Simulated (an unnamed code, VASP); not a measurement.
TlBi2: VASP beside the unnamed code

```
CELL_PARAMETERS angstrom
5.65199 0.00000 0.00000
-2.82599 4.89477 0.00000
0.00000 0.00000 3.32023
ATOMIC_POSITIONS crystal
Tl 0.00000 0.00000 0.00000
Bi 0.66667 0.33333 0.50000
Bi 0.33333 0.66667 0.50000
```

Alike in both runs: functional PBEsol; k mesh 9 × 9 × 12; occupations gaussian, width 0.1 eV; no spin polarisation.

The unnamed code relaxed the structure, and its values are those at the end. VASP's run is a single point on that final structure, the one shown.

```csv
,VASP,unnamed code
version,VASP 6.6.1,unnamed code
potentials or method,"VASP PAW PBE potentials, release 64 (Tl_d, Bi_d), cutoff 520 eV","scalar-relativistic, all-electron LAPW"
```

```csv
,VASP,unnamed code,unnamed code less VASP
gap on the k mesh at the Fermi level (eV),none,none,-
pressure (GPa),-0.1,0.0,+0.08
```

VASP's potentials were made for PBE, not for PBEsol. A gap of «none» marks a metal or a gap that the smearing closes. The unnamed code ran all-electron here, and VASP with PAW potentials.

Spin-orbit coupling is off throughout.

Run times:

|  | VASP | unnamed code |
| --- | --- | --- |
| wall time | not given | 112 s |
| run on | 1 core | 2 threads |
| processor | Intel Xeon Platinum 8259CL (Skylake/Cascade Lake) | Arm Neoverse V2 |
| launch command | `mpirun -np 1 vasp_std > vasp.out` | `dft run input.yaml --threads 2 --pin off --max-ram 5120MiB --backend cpu --events-out ev --progress --plain --runs-dir out` |

Each run was timed once on a host shared with other jobs, which can slow it. The unnamed code's time covers its whole relaxation, of 4 steps. The unnamed code was a development build.
